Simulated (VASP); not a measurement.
# A VASP study of GeRh (PBEsol): structure first, properties next, part 2 of 2

Wanted: the relaxed cell of GeRh and its properties. The start is a computed cell from the Materials Project.

VASP 6.6.1; PBEsol; plane waves and PAW (Ge_d, Rh_pv).

So far. Step 4 (Density, ELF and potential (PBEsol)): In this run the pressure is -0.10 GPa, small enough to go on; single stress components reach 0.10 GPa. Step 5 (Band structure (PBEsol)): There is no gap at this level. The relaxed cell has a = 4.838 Å (conventional setting).

## (6) Density of states (PBEsol) (continued)

The density of states has structure finer than the step of the table below, so its rows give means over 0.5 eV, whole bins alone (the curve runs from -12.0 to 3.73 eV). Peaks (eV: height): total -4.86: 11.6, -3.94: 16.0, -3.59: 12.9, -2.60: 13.6; Rh d -3.94: 10.5, -3.59: 8.81, -2.60: 8.88, -1.83: 9.54; Ge p -6.20: 1.54, -5.28: 1.60, -4.86: 2.17, -4.58: 2.00; Ge s -10.56: 1.68, -9.30: 2.54, -8.45: 2.15, 2.04: 0.602; Rh p -4.58: 0.357, -2.89: 0.335, -2.60: 0.510, -2.32: 0.344.

States under -12.0 eV and over 3.7 eV are left out. Density of states against energy, zero at the Fermi level; means over each step; values in states/eV/cell:

| energy (eV) | total | Rh d | Ge p | Ge s | Rh p | Ge d | Rh s |
| --- | --- | --- | --- | --- | --- | --- | --- |
| -11.5 | 1.20 | 0.0242 | 0.0287 | 0.579 | 0.0322 | 0.00164 | 0.113 |
| -11.0 | 1.58 | 0.0592 | 0.0447 | 0.780 | 0.0563 | 0.00373 | 0.102 |
| -10.5 | 2.70 | 0.152 | 0.0757 | 1.37 | 0.115 | 0.00914 | 0.0951 |
| -10.0 | 0.814 | 0.0694 | 0.0261 | 0.413 | 0.0345 | 0.00271 | 0.0149 |
| -9.5 | 2.73 | 0.325 | 0.119 | 1.29 | 0.0801 | 0.0137 | 0.116 |
| -9.0 | 3.25 | 0.510 | 0.116 | 1.57 | 0.0866 | 0.0194 | 0.0876 |
| -8.5 | 2.13 | 0.381 | 0.0385 | 0.975 | 0.0412 | 0.0153 | 0.0406 |
| -8.0 | 0 | 0 | 0 | 0 | 0 | 0 | 0 |
| -7.5 | 0 | 0 | 0 | 0 | 0 | 0 | 0 |
| -7.0 | 0.0163 | 0.00269 | 0.00405 | 2.7e-4 | 3.9e-4 | 5.8e-5 | 0.00268 |
| -6.5 | 2.59 | 0.642 | 0.619 | 0.0539 | 0.0529 | 0.0126 | 0.305 |
| -6.0 | 4.51 | 1.47 | 1.01 | 0.118 | 0.0858 | 0.0316 | 0.376 |
| -5.5 | 2.72 | 0.997 | 0.581 | 0.0518 | 0.0802 | 0.0286 | 0.200 |
| -5.0 | 6.20 | 2.78 | 1.22 | 0.0817 | 0.180 | 0.0718 | 0.285 |
| -4.5 | 7.46 | 4.14 | 1.20 | 0.0838 | 0.215 | 0.0846 | 0.106 |
| -4.0 | 9.24 | 6.06 | 0.834 | 0.0880 | 0.200 | 0.149 | 0.0930 |
| -3.5 | 10.7 | 7.23 | 0.913 | 0.0649 | 0.252 | 0.180 | 0.0945 |
| -3.0 | 7.51 | 4.86 | 0.656 | 0.0646 | 0.250 | 0.152 | 0.0917 |
| -2.5 | 8.76 | 6.05 | 0.638 | 0.0576 | 0.281 | 0.169 | 0.0738 |
| -2.0 | 9.38 | 7.69 | 0.334 | 0.0575 | 0.135 | 0.186 | 0.0215 |
| -1.5 | 7.33 | 6.14 | 0.232 | 0.0630 | 0.109 | 0.147 | 0.0233 |
| -1.0 | 3.69 | 2.91 | 0.174 | 0.0646 | 0.0962 | 0.0728 | 0.0130 |
| -0.5 | 6.22 | 4.97 | 0.314 | 0.123 | 0.127 | 0.0548 | 0.0472 |
| 0.0 | 2.08 | 1.54 | 0.148 | 0.0677 | 0.0543 | 0.0183 | 0.0241 |
| 0.5 | 3.35 | 2.11 | 0.323 | 0.350 | 0.0733 | 0.0322 | 0.0528 |
| 1.0 | 3.13 | 1.67 | 0.397 | 0.400 | 0.0910 | 0.0422 | 0.0612 |
| 1.5 | 2.91 | 1.47 | 0.455 | 0.310 | 0.0843 | 0.0515 | 0.0594 |
| 2.0 | 4.62 | 1.97 | 0.882 | 0.476 | 0.160 | 0.0932 | 0.181 |
| 2.5 | 2.28 | 0.848 | 0.512 | 0.231 | 0.0853 | 0.0477 | 0.0937 |
| 3.0 | 3.43 | 1.18 | 0.838 | 0.262 | 0.135 | 0.0859 | 0.203 |

The finer mesh and the other smearing move the Fermi level by -0.02 eV from the 5×5×5 run, a small shift, which tests the Fermi level alone. Of the states within 0.3 eV of the Fermi level, the largest shares in the PAW spheres are Rh d 75 % and Ge p 7 %. The rest lies in smaller channels or between the spheres.

## (7) Independent-particle dielectric function (PBEsol)

LOPTICS sums transitions from filled to empty bands. NBANDS is raised for it.

INCAR

```
SYSTEM = GeRh
PREC = Accurate
ENCUT = 410
EDIFF = 1E-06
NELM = 100
ISMEAR = 0
SIGMA = 0.05
LREAL = .FALSE.
ALGO = Normal
GGA = PS
NBANDS = 122
LASPH = .TRUE.
LORBIT = 11
LWAVE = .FALSE.
LCHARG = .FALSE.
KPAR = 4
LOPTICS = .TRUE.
NEDOS = 1500
CSHIFT = 0.1
```

POSCAR

```
GeRh
1.0
    4.8378848563      0.0000000000      0.0000000000
    0.0000000000      4.8378848563      0.0000000000
    0.0000000000      0.0000000000      4.8378848563
Ge Rh
4 4
Direct
    0.1612964374      0.3387035626      0.6612964374
    0.3387035626      0.6612964374      0.1612964374
    0.6612964374      0.1612964374      0.3387035626
    0.8387035626      0.8387035626      0.8387035626
    0.8674006621      0.6325993379      0.3674006621
    0.6325993379      0.3674006621      0.8674006621
    0.3674006621      0.8674006621      0.6325993379
    0.1325993379      0.1325993379      0.1325993379
```

KPOINTS

```
Automatic mesh
0
Gamma
7 7 7
0 0 0
```

PAW data sets: Ge_d and Rh_pv (PBE family, release 64).

Started as:

```console
> mpirun -np 4 vasp_std
```

Elapsed: 56 s, on 4 MPI ranks of AMD EPYC 7R43, shared host; peak memory 1.9 GiB.

These are independent-particle spectra without excitons or local fields. Fine structure and low peaks depend on the mesh and on CSHIFT. The intraband (Drude) part is not in this spectrum.

Numbers from this step:

| Property | Result |
| --- | --- |
| bands | 122 |
| free energy (TOTEN) | -56.7111 eV |
| energy at zero smearing | -56.7097 eV |
| Fermi energy | 10.71 eV |
| pressure | -0.1197 GPa |

The imaginary dielectric function, xx has structure finer than the step of the table below, so its rows give means over 0.5 eV, whole bins alone (the curve runs from 0 to 25.0 eV). Peaks (eV: height): 0.37: 54.1, 2.10: 26.2.

Imaginary dielectric function, xx against photon energy; means over each step:

| photon energy (eV) | imaginary dielectric function, xx |
| --- | --- |
| 0.5 | 42.7 |
| 1.0 | 23.8 |
| 1.5 | 14.7 |
| 2.0 | 23.7 |
| 2.5 | 19.1 |
| 3.0 | 14.1 |
| 3.5 | 12.5 |
| 4.0 | 14.0 |
| 4.5 | 12.8 |
| 5.0 | 13.8 |
| 5.5 | 14.4 |
| 6.0 | 13.2 |
| 6.5 | 10.7 |
| 7.0 | 8.84 |
| 7.5 | 7.33 |
| 8.0 | 6.23 |
| 8.5 | 5.35 |
| 9.0 | 4.68 |
| 9.5 | 4.27 |
| 10.0 | 3.71 |
| 10.5 | 3.23 |
| 11.0 | 3.18 |
| 11.5 | 2.98 |
| 12.0 | 2.64 |
| 12.5 | 2.62 |
| 13.0 | 2.44 |
| 13.5 | 2.18 |
| 14.0 | 1.93 |
| 14.5 | 1.62 |
| 15.0 | 1.42 |
| 15.5 | 1.26 |
| 16.0 | 1.17 |
| 16.5 | 1.17 |
| 17.0 | 1.13 |
| 17.5 | 1.08 |
| 18.0 | 1.05 |
| 18.5 | 1.05 |
| 19.0 | 0.931 |
| 19.5 | 0.898 |
| 20.0 | 0.856 |
| 20.5 | 0.794 |
| 21.0 | 0.737 |
| 21.5 | 0.652 |
| 22.0 | 0.601 |
| 22.5 | 0.570 |
| 23.0 | 0.524 |
| 23.5 | 0.509 |
| 24.0 | 0.519 |
| 24.5 | 0.477 |

The real dielectric function, xx by photon energy:

| photon energy (eV) | real dielectric function, xx |
| --- | --- |
| 0.0 | 73.9 |
| 0.5 | 28.9 |
| 1.0 | 9.58 |
| 1.5 | 18.0 |
| 2.0 | 16.2 |
| 2.5 | 4.82 |
| 3.0 | 4.45 |
| 3.5 | 6.03 |
| 4.0 | 5.14 |
| 4.5 | 4.56 |
| 5.0 | 3.40 |
| 5.5 | 1.73 |
| 6.0 | -2.75 |
| 6.5 | -3.19 |
| 7.0 | -3.17 |
| 7.5 | -3.24 |
| 8.0 | -3.06 |
| 8.5 | -2.96 |
| 9.0 | -2.36 |
| 9.5 | -2.47 |
| 10.0 | -2.23 |
| 10.5 | -1.81 |
| 11.0 | -1.48 |
| 11.5 | -1.59 |
| 12.0 | -1.55 |
| 12.5 | -1.29 |
| 13.0 | -1.48 |
| 13.5 | -1.39 |
| 14.0 | -1.45 |
| 14.5 | -1.34 |
| 15.0 | -1.11 |
| 15.5 | -0.937 |
| 16.0 | -0.734 |
| 16.5 | -0.559 |
| 17.0 | -0.566 |
| 17.5 | -0.474 |
| 18.0 | -0.409 |
| 18.5 | -0.385 |
| 19.0 | -0.349 |
| 19.5 | -0.315 |
| 20.0 | -0.304 |
| 20.5 | -0.266 |
| 21.0 | -0.249 |
| 21.5 | -0.206 |
| 22.0 | -0.118 |
| 22.5 | -0.0818 |
| 23.0 | -0.0215 |
| 23.5 | 0.0787 |
| 24.0 | 0.0714 |
| 24.5 | 0.139 |

## (8) Field gradients at the nuclei (PBEsol)

Field gradients probe how far the charge around each nucleus departs from cubic symmetry; LASPH keeps the non-spherical terms inside the spheres.

INCAR

```
SYSTEM = GeRh
PREC = Accurate
ENCUT = 410
EDIFF = 1E-07
NELM = 100
ISMEAR = 0
SIGMA = 0.05
LREAL = .FALSE.
ALGO = Normal
GGA = PS
NBANDS = 71
LASPH = .TRUE.
LORBIT = 11
LWAVE = .FALSE.
LCHARG = .FALSE.
KPAR = 4
LEFG = .TRUE.
```

POSCAR is that of step 7.

KPOINTS

```
Automatic mesh
0
Gamma
5 5 5
0 0 0
```

Started as:

```console
> mpirun -np 4 vasp_std
```

Wall time 18 s (4 MPI ranks); peak memory 0.72 GiB; 70 s of CPU time.

Numbers from this step:

```
SCF cycles              : 16
bands                   : 71
irreducible k-points    : 11
free energy (TOTEN)     : -56.7104 eV
energy at zero smearing : -56.7096 eV
pressure                : -0.08947 GPa
```

Electric field gradients, by row:

| atom | Vxx (V/Å²) | Vyy (V/Å²) | Vzz (V/Å²) | asymmetry |
| --- | --- | --- | --- | --- |
| Ge1 | 40.96 | 40.96 | -81.92 | 0 |
| Ge2 | 40.96 | 40.96 | -81.92 | 0 |
| Ge3 | 40.96 | 40.96 | -81.92 | 0 |
| Ge4 | 40.96 | 40.96 | -81.92 | 0 |
| Rh5 | -8.094 | -8.094 | 16.19 | 0 |
| Rh6 | -8.094 | -8.094 | 16.19 | 0 |
| Rh7 | -8.094 | -8.094 | 16.19 | 0 |
| Rh8 | -8.094 | -8.094 | 16.19 | 0 |

The largest gradient, -81.92 V/Å², sits on Ge1 and like sites; times the quadrupole moment of a nucleus that has one, it gives the coupling that NMR and NQR see.

## (9) Results

| Property | Result |
| --- | --- |
| relaxed volume | 14.15 Å³/atom |
| relaxed conventional cell a, b, c | 4.838, 4.838, 4.838 Å |
| space group after relaxing, within 0.02 Å | P2_13 (No. 198) |
| band gap | none, a metal |
| DOS at the Fermi level | 0.704 states/eV/cell |
| largest field gradient Vzz | -81.92 V/Å² on Ge1 |

**Reading.** With PBEsol, GeRh relaxes to 14.15 Å³/atom in space group P2_13 (held by the symmetry of the run) and comes out as a metal. Band structure (PBEsol): Of the bands kept, 4 cross the Fermi level on this path. Spin-orbit coupling is left out; it would split some degenerate bands. The k-sampling is coarse for a metal, so the Fermi level, pressures and the shape of the cell carry errors. No search among competing phases was made, and a listed structure need not be the one stable at ambient conditions. All values are for a static lattice at zero temperature.

[Lines on the potential files, build, host, timing and source positions are cut from VASP's logs without a mark.]

[Logs are printed without paths, hosts, clocks, repeated set-up lines and the standing remarks that a program may print on its own settings, such as how far it seeks lower states.]

[Hosts, paths, dates, database ids (printed as entryN), source tags and the programs' standing remarks are cut or masked in the printed files.]

[A measured line is paired with the nearest computed mode of its activity, which favours agreement.]

[In band tables of VASP the shares of atoms and orbitals are scaled to a sum of 1 inside the atoms' spheres.]
